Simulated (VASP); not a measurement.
# SrTl2 (P6_3/mmc) in VASP: notebook, part 2 of 2

VASP 6.6.1. The steps go on from the part before.

**3. Single point, r2SCAN**

The input, POSCAR:

```
SrTl2
1.0
    5.1265139450      0.0000000000      0.0000000000
   -2.5632569725      4.4396913093      0.0000000000
    0.0000000000      0.0000000000      8.3068191346
Sr Tl
2 4
Direct
    0.0000000000      0.0000000000      0.2500000000
    0.0000000000      0.0000000000      0.7500000000
    0.3333333333      0.6666666667      0.4508552398
    0.6666666667      0.3333333333      0.9508552398
    0.3333333333      0.6666666667      0.0491447602
    0.6666666667      0.3333333333      0.5491447602
```

The input, INCAR.step1:

```
  PREC = Accurate
  ENCUT = 520
  ISMEAR = 0
  SIGMA = 0.1
  LREAL = F
  LASPH = T
  NELM = 60
  NBANDS = 45
  GGA = PE
  ALGO = Normal
  EDIFF = 1E-4
  LWAVE = T
  LCHARG = F
  LUSENCCL = F
```

The input, INCAR.step2:

```
  PREC = Accurate
  ENCUT = 520
  EDIFF = 1E-7
  ISMEAR = 0
  SIGMA = 0.1
  LREAL = F
  LASPH = T
  NELM = 60
  ALGO = Normal
  ISIF = 2
  LWAVE = F
  LCHARG = F
  METAGGA = R2SCAN
  LMIXTAU = T
  NBANDS = 45
  ISTART = 1
  LUSENCCL = F
```

The input, KPOINTS:

```
Automatic mesh
0
Gamma
  12 12 6
```

Potentials or basis: VASP PAW PBE potentials, release 64 (Sr_sv, Tl_d).

On the command line:

```sh
$ cat potpaw_PBE.64/Sr_sv/POTCAR potpaw_PBE.64/Tl_d/POTCAR > POTCAR
$ cp INCAR.step1 INCAR
$ mpirun -np 1 vasp_std > vasp.out
$ cp INCAR.step2 INCAR
$ mpirun -np 1 vasp_std > vasp.out
```

OUTCAR:

```text
PREC = Accurate
   ENCUT = 520
   EDIFF = 1E-7
   ISMEAR = 0
   LREAL = F
   LASPH = T
   NELM = 60
   ISIF = 2
   METAGGA = R2SCAN
   ISTART = 1

 ion  position               nearest neighbor table
   1  0.000  0.000  0.250-   3 3.40   5 3.40   3 3.40   5 3.40   3 3.40   5 3.40   4 3.86   6 3.86
                             4 3.86   6 3.86   4 3.86   6 3.86   2 4.15   2 4.15
   2  0.000  0.000  0.750-   4 3.40   6 3.40   4 3.40   6 3.40   4 3.40   6 3.40   5 3.86   3 3.86
                             3 3.86   5 3.86   3 3.86   5 3.86   1 4.15   1 4.15
   3  0.333  0.667  0.451-   6 3.07   6 3.07   6 3.07   5 3.34   1 3.40   1 3.40   1 3.40   2 3.86
                             2 3.86   2 3.86
   4  0.667  0.333  0.951-   5 3.07   5 3.07   5 3.07   6 3.34   2 3.40   2 3.40   2 3.40   1 3.86
                             1 3.86   1 3.86
   5  0.333  0.667  0.049-   4 3.07   4 3.07   4 3.07   3 3.34   1 3.40   1 3.40   1 3.40   2 3.86
                             2 3.86   2 3.86
   6  0.667  0.333  0.549-   3 3.07   3 3.07   3 3.07   4 3.34   2 3.40   2 3.40   2 3.40   1 3.86
                             1 3.86   1 3.86

  LATTYP: Found a hexagonal cell.
 ALAT       =     5.1265139450
 C/A-ratio  =     1.6203640961

  Lattice vectors:

 A1 = (   5.1265139450,   0.0000000000,   0.0000000000)
 A2 = (  -2.5632569725,   4.4396913093,   0.0000000000)
 A3 = (   0.0000000000,   0.0000000000,   8.3068191346)

Analysis of symmetry for initial positions (statically):
=====================================================================
 Subroutine PRICEL returns:
 Original cell was already a primitive cell.

 Routine SETGRP: Setting up the symmetry group for a
 hexagonal supercell.

 Subroutine GETGRP returns: Found 24 space group operations
 (whereof 12 operations were pure point group operations)
 out of a pool of 24 trial point group operations.

The static configuration has the point symmetry D_3d.
 The point group associated with its full space group is D_6h.

Analysis of symmetry for dynamics (positions and initial velocities):
=====================================================================
 Subroutine PRICEL returns:
 Original cell was already a primitive cell.

 Routine SETGRP: Setting up the symmetry group for a
 hexagonal supercell.

 Subroutine GETGRP returns: Found 24 space group operations
 (whereof 12 operations were pure point group operations)
 out of a pool of 24 trial point group operations.

The dynamic configuration has the point symmetry D_3d.
 The point group associated with its full space group is D_6h.

 Subroutine INISYM returns: Found 24 space group operations
 (whereof 12 operations are pure point group operations),
 and found     1 'primitive' translations

----------------------------------------------------------------------------------------

                                     Primitive cell

  volume of cell :     189.0644

  direct lattice vectors                    reciprocal lattice vectors
     5.126513945  0.000000000  0.000000000     0.195064328  0.112620443 -0.000000000
    -2.563256973  4.439691309  0.000000000     0.000000000  0.225240885  0.000000000
     0.000000000  0.000000000  8.306819135     0.000000000 -0.000000000  0.120383023

  length of vectors
     5.126513945  5.126513945  8.306819135     0.225240885  0.225240885  0.120383023

[... 49 lines left out ...]
  0.333333  0.000000  0.000000      6.000000
  0.416667  0.000000  0.000000      6.000000
[... 16 lines left out ...]
  0.250000  0.000000  0.166667     12.000000
  0.333333  0.000000  0.166667     12.000000
 [... further k-points ...]
   k-points           NKPTS =     76   k-points in BZ     NKDIM =     76   number of bands    NBANDS=     45
   number of dos      NEDOS =    301   number of ions     NIONS =      6
   total plane-waves  NPLWV = 102400
   dimension x,y,z NGX =    40 NGY =   40 NGZ =   64
   dimension x,y,z NGXF=    80 NGYF=   80 NGZF=  128
   ions per type =               2   4
   NGX,Y,Z   is equivalent  to a cutoff of  12.97, 12.97, 12.81 a.u.
   NGXF,Y,Z  is equivalent  to a cutoff of  25.94, 25.94, 25.62 a.u.
 SYSTEM =  unknown system
   PREC   = accura    normal or accurate (medium, high low for compatibility)
   ISTART =      1    job   : 0-new  1-cont  2-samecut
   ICHARG =      0    charge: 1-file 2-atom 10-const
   ISPIN  =      1    spin polarized calculation?
   LNONCOLLINEAR =      F non collinear calculations
   LSORBIT =      F    spin-orbit coupling
   LASPH  =      T    aspherical Exc in radial PAW
   ENCUT  =  520.0 eV  38.22 Ry    6.18 a.u.   9.53  9.53 15.45*2*pi/ulx,y,z
   NELM   =     60;   NELMIN=  2; NELMDL=  0     # of ELM steps
   EDIFF  = 0.1E-06   stopping-criterion for ELM
   LREAL  =      F    real-space projection
   EDIFFG = 0.1E-05   stopping-criterion for IOM
   NSW    =      0    number of steps for IOM
   IBRION =     -1    ionic relax: 0-MD 1-quasi-New 2-CG
   NFREE  =      0    steps in history (QN), initial steepest desc. (CG)
   ISIF   =      2    stress and relaxation
   ISYM   =      2    0-nonsym 1-usesym 2-fastsym
   POTIM  = 0.5000    time-step for ionic-motion
   TEBEG  =    0.0;   TEEND  =   0.0 temperature during run
   PSTRESS=    0.0 pullay stress
   NELECT =      72.0000    total number of electrons
   NUPDOWN=      -1.0000    fix difference up-down
   EMIN   =  10.00;   EMAX   =-10.00  energy-range for DOS
   EFERMI =   0.00;   METHOD = LEGACY
   ISMEAR =     0;   SIGMA  =   0.10  broadening in eV -4-tet -1-fermi 0-gaus
   EFERMI_NEDOS =   21; number of points for ismear=-14 and -15
   IALGO  =     38    algorithm
   IMIX   =      4    mixing-type and parameters
     AMIX     =   0.40;   BMIX     =  1.00
     AMIX_MAG =   1.60;   BMIX_MAG =  1.00
  volume/ion in A,a.u.               =      31.51       212.64
  Fermi-wavevector in a.u.,A,eV,Ry     =   1.186631  2.242408 19.158277  1.408094
  Thomas-Fermi vector in A             =   2.322800
   LORBIT       =      0    0 simple, 1 ext, 2 COOP (PROOUT), +10 PAW based schemes
   METAGGA = R2SCAN    functional components
   LHFCALC =     F    Hartree Fock is set to
   AEXX    =    0.0000 exact exchange contribution
   IVDW    =     0    specifies the selected vdW correction
   LEPSILON=     F    determine dielectric tensor
   LRPA    =     F    only Hartree local field effects (RPA)
 non-spin polarized calculation
 Gauss-broadening in eV      SIGMA  =   0.10
  energy-cutoff  :      520.00
  volume of cell :      189.06
 maximum number of plane-waves:      5179
 NGX is ok and might be reduce to    40
   NGX = 19   NGY = 19   NGZ = 31

 number of electron      72.0000010 magnetization

 Free energy of the ion-electron system (eV)
  ---------------------------------------------------
  ext. energy  EPLUGINS =         0.00000000
  ---------------------------------------------------
  free energy    TOTEN  =      -245.60752996 eV

  energy without entropy =     -245.60285892  energy(sigma->0) =     -245.60519444

 E-fermi :   5.2879     XC(G=0): -10.1059

 val. band max:        5.1853265667   @ k =   0.4167   0.0000   0.3333
 cond. band min:       5.2879541201   @ k =   0.5000   0.0000   0.3333
 fundamental gap:      0.1026275534
 Fermi energy:         5.2879422391

 k-point     1 :       0.0000    0.0000    0.0000
  band No.  band energies     occupation
      1     -32.4389      2.00000
      2     -32.4317      2.00000
      3     -13.9603      2.00000
      4     -13.8424      2.00000
      5     -13.8424      2.00000
      6     -13.8248      2.00000
[... 1141 lines left out ...]
     44       9.1888      0.00000
     45       9.4289      0.00000

 [... further k-points ...]

------------------------ aborting loop because EDIFF is reached ----------------------------------------

  FORCE on cell =-STRESS in cart. coord.  units (eV):
  Direction    XX          YY          ZZ          XY          YZ          ZX
  --------------------------------------------------------------------------------------
  -------------------------------------------------------------------------------------
  Total        0.0212493      0.0212493      0.0154387      0.0000000     -0.0000000      0.0000000
  in kB        0.1800721      0.1800721      0.1308316      0.0000000     -0.0000000      0.0000000
  external PRESSURE =       0.1636586 kB  Pullay stress =       0.0000000 kB

 VOLUME and BASIS-vectors are now :
 -----------------------------------------------------------------------------
  energy-cutoff  :      520.00
  volume of cell :      189.06
      direct lattice vectors                 reciprocal lattice vectors
     5.126513945  0.000000000  0.000000000     0.195064328  0.112620443 -0.000000000
    -2.563256973  4.439691309  0.000000000     0.000000000  0.225240885  0.000000000
     0.000000000  0.000000000  8.306819135     0.000000000 -0.000000000  0.120383023

 POSITION                                       TOTAL-FORCE (eV/Angst)
 -----------------------------------------------------------------------------------
      0.00000      0.00000      2.07670         0.000000     -0.000000     -0.000000
      0.00000      0.00000      6.23011        -0.000000      0.000000     -0.000000
     -0.00000      2.95979      3.74517         0.000000     -0.000000      0.002768
      2.56326      1.47990      7.89858        -0.000000      0.000000      0.002768
     -0.00000      2.95979      0.40824        -0.000000     -0.000000     -0.002768
      2.56326      1.47990      4.56165         0.000000      0.000000     -0.002768
 -----------------------------------------------------------------------------------
    total drift:                                0.000000     -0.000000     -0.000000

  FREE ENERGIE OF THE ION-ELECTRON SYSTEM (eV)
  ---------------------------------------------------
  free  energy   TOTEN  =      -245.6075299555 eV

  energy  without entropy=     -245.6028589222  energy(sigma->0) =     -245.60519444
```

Run time: 9 min. Hardware: 1 × NVIDIA H100 80GB with 1 thread of AMD EPYC 7R13 (Zen 3), shared host; peak memory 1.7 GiB.

What came out:

- Free energy: -245.6075 eV
- Pressure: 0.0 GPa
- Band gap on the k mesh: zero (band 36 reaches 5.78 eV, above the bottom of band 37 at 4.93 eV)

Forces on the atoms (eV/Å):
```
Sr   0.000  0.000  0.000
Sr   0.000  0.000  0.000
Tl   0.000  0.000  0.003
Tl   0.000  0.000  0.003
Tl   0.000  0.000 -0.003
Tl   0.000  0.000 -0.003
```

Caveat: the PAW data sets were made with another functional, which shifts forces and pressure a little; spin-orbit coupling is left out, which moves the levels of the heavy elements.

**4. Relaxation of cell and atoms, r2SCAN**

This run uses another cell than the first one, of 30.53 Å³/atom, 0.969 times its volume.

The input, POSCAR:

```
SrTl2
1.0
    5.0739987448      0.0000000000      0.0000000000
   -2.5369993724      4.3942118118      0.0000000000
    0.0000000000      0.0000000000      8.2170000000
Sr Tl
2 4
Direct
    0.0000000000      0.0000000000      0.2500000000
    0.0000000000      0.0000000000      0.7500000000
    0.3333333333      0.6666666667      0.4520000000
    0.6666666667      0.3333333333      0.9520000000
    0.3333333333      0.6666666667      0.0480000000
    0.6666666667      0.3333333333      0.5480000000
```

The input, INCAR.step1:

```
PREC     = Accurate       # precision mode
ENCUT    = 600            # plane-wave cutoff, eV
ISMEAR   = 0              # smearing method
SIGMA    = 0.1            # smearing width, eV
LREAL    = F              # projectors in reciprocal space
LASPH    = T              # aspherical terms in the spheres
NELM     = 60             # most SCF steps
GGA      = PE             # functional
ALGO     = Normal         # electronic algorithm
EDIFF    = 1E-4           # SCF threshold, eV
LWAVE    = T              # write WAVECAR
LCHARG   = F              # write CHGCAR
LUSENCCL = F
```

The input, INCAR.step2:

```
PREC     = Accurate       # precision mode
ENCUT    = 600            # plane-wave cutoff, eV
EDIFF    = 1E-6           # SCF threshold, eV
ISMEAR   = 0              # smearing method
SIGMA    = 0.1            # smearing width, eV
LREAL    = F              # projectors in reciprocal space
LASPH    = T              # aspherical terms in the spheres
NELM     = 60             # most SCF steps
ALGO     = Normal         # electronic algorithm
ISIF     = 3              # what is computed and relaxed
LWAVE    = F              # write WAVECAR
LCHARG   = F              # write CHGCAR
METAGGA  = R2SCAN         # meta-GGA
LMIXTAU  = T            
IBRION   = 2              # ionic algorithm
NSW      = 100            # ionic steps
EDIFFG   = -0.005         # ionic threshold
ISTART   = 1            
LUSENCCL = F
```

The input, KPOINTS:

```
regular mesh
0
Gamma
  12 12 6
```

On the command line:

```sh
$ cat potpaw_PBE.64/Sr_sv/POTCAR potpaw_PBE.64/Tl_d/POTCAR > POTCAR
$ cp INCAR.step1 INCAR
$ mpirun -np 1 vasp_std > vasp.out
$ cp INCAR.step2 INCAR
$ mpirun -np 1 vasp_std > vasp.out
```

Run time: 32 min. Hardware: 1 × NVIDIA H100 80GB with 1 thread of AMD EPYC 7R13 (Zen 3), shared host; peak memory 1.8 GiB.

It converged, with:

| Item | Value |
| --- | --- |
| Free energy | -245.6060 eV |
| Relaxed volume | 31.55 Å³/atom |
| Relaxed cell | a = 5.128 Å, b = 5.128 Å, c = 8.314 Å, α = 90.00°, β = 90.00°, γ = 120.00° |
| Space group after relaxing (to 0.05 Å) | P6_3/mmc (No. 194) |
| Energy gained by relaxing | 3.9 meV/atom |
| Ionic steps | 8 |
| Pressure after relaxing | 0.0 GPa |
| Largest force after relaxing | 0.005 eV/Å |
| Band gap on the k mesh | zero (band 36 reaches 5.77 eV, above the bottom of band 37 at 4.91 eV) |

Forces on the atoms (eV/Å):
```
Sr   0.000  0.000  0.000
Sr   0.000  0.000  0.000
Tl   0.000  0.000 -0.005
Tl   0.000  0.000 -0.005
Tl   0.000  0.000  0.005
Tl   0.000  0.000  0.005
```

The path:
```
step  energy change (eV)  largest force (eV/Å)  pressure (GPa)  volume (Å³)
   1              0.0000                0.0317            1.22       183.21
   2             -0.0224                0.0310           -0.06       189.45
   3             -0.0225                0.0307            0.01       189.09
   4             -0.0225                0.0307           -0.01       189.21
   5             -0.0228                0.0247           -0.01       189.29
   6             -0.0231                0.0075           -0.03       189.53
   7             -0.0231                0.0098           -0.02       189.50
   8             -0.0232                0.0048            0.01       189.33
```

Final structure:
```yaml
crystal:
  lattice:
    - [5.12778, 0.00000, 0.00000]
    - [-2.56389, 4.44079, 0.00000]
    - [0.00000, 0.00000, 8.31433]
  atoms:
    - { symbol: Sr, position: [0.00000, 0.00000, 0.25000] }
    - { symbol: Sr, position: [0.00000, 0.00000, 0.75000] }
    - { symbol: Tl, position: [0.33333, 0.66667, 0.45104] }
    - { symbol: Tl, position: [0.66667, 0.33333, 0.95104] }
    - { symbol: Tl, position: [0.33333, 0.66667, 0.04896] }
    - { symbol: Tl, position: [0.66667, 0.33333, 0.54896] }
```

Levels at points of the mesh, in eV from the Fermi level:
```tsv
k point	band 33	band 34	band 35	band 36	band 37	band 38	band 39	band 40
(0.00, 0.00, 0.00)	-1.13	-1.04	-1.04	0.50	0.85	0.85	1.29	1.29
(0.50, 0.00, 0.00)	-2.39	-1.50	-1.44	-1.41	0.04	0.54	2.41	2.71
(0.00, 0.00, 0.50)	-0.41	-0.41	-0.41	-0.41	-0.36	-0.36	1.76	1.76
(0.50, 0.00, 0.50)	-1.42	-1.42	-1.28	-1.28	0.50	0.50	1.01	1.01
```

Caveat: the PAW data sets were made with another functional, which shifts forces and pressure a little; spin-orbit coupling is left out, which moves the levels of the heavy elements.

**5. Summary**

| task | cell | k mesh | cutoff (eV) | gap on the mesh (eV) | pressure (GPa) |
| --- | --- | --- | --- | --- | --- |
| single point | a = 5.127, b = 5.127, c = 8.307 Å, angles 90.0, 90.0, 120.0°, 6 atoms | 12 × 12 × 4 | 520 | none | 0.0 |
| single point | a = 5.127, b = 5.127, c = 8.307 Å, angles 90.0, 90.0, 120.0°, 6 atoms | 12 × 12 × 6 | 520 | none | 0.0 |
| relaxation of cell and atoms | relaxed from a = 5.074, b = 5.074, c = 8.217 Å, angles 90.0, 90.0, 120.0°, 6 atoms | 12 × 12 × 6 | 600 | none | 0.0 |

Alike in all rows: level r2SCAN; potentials or basis VASP PAW PBE potentials, release 64 (Sr_sv, Tl_d); no spin polarisation; smearing gaussian 0.1 eV.

Caveats: the PAW data sets were made with another functional, which shifts forces and pressure a little; spin-orbit coupling is left out, which moves the levels of the heavy elements.

Total energies depend on the potentials used, so only differences within one code and one set of settings carry meaning.
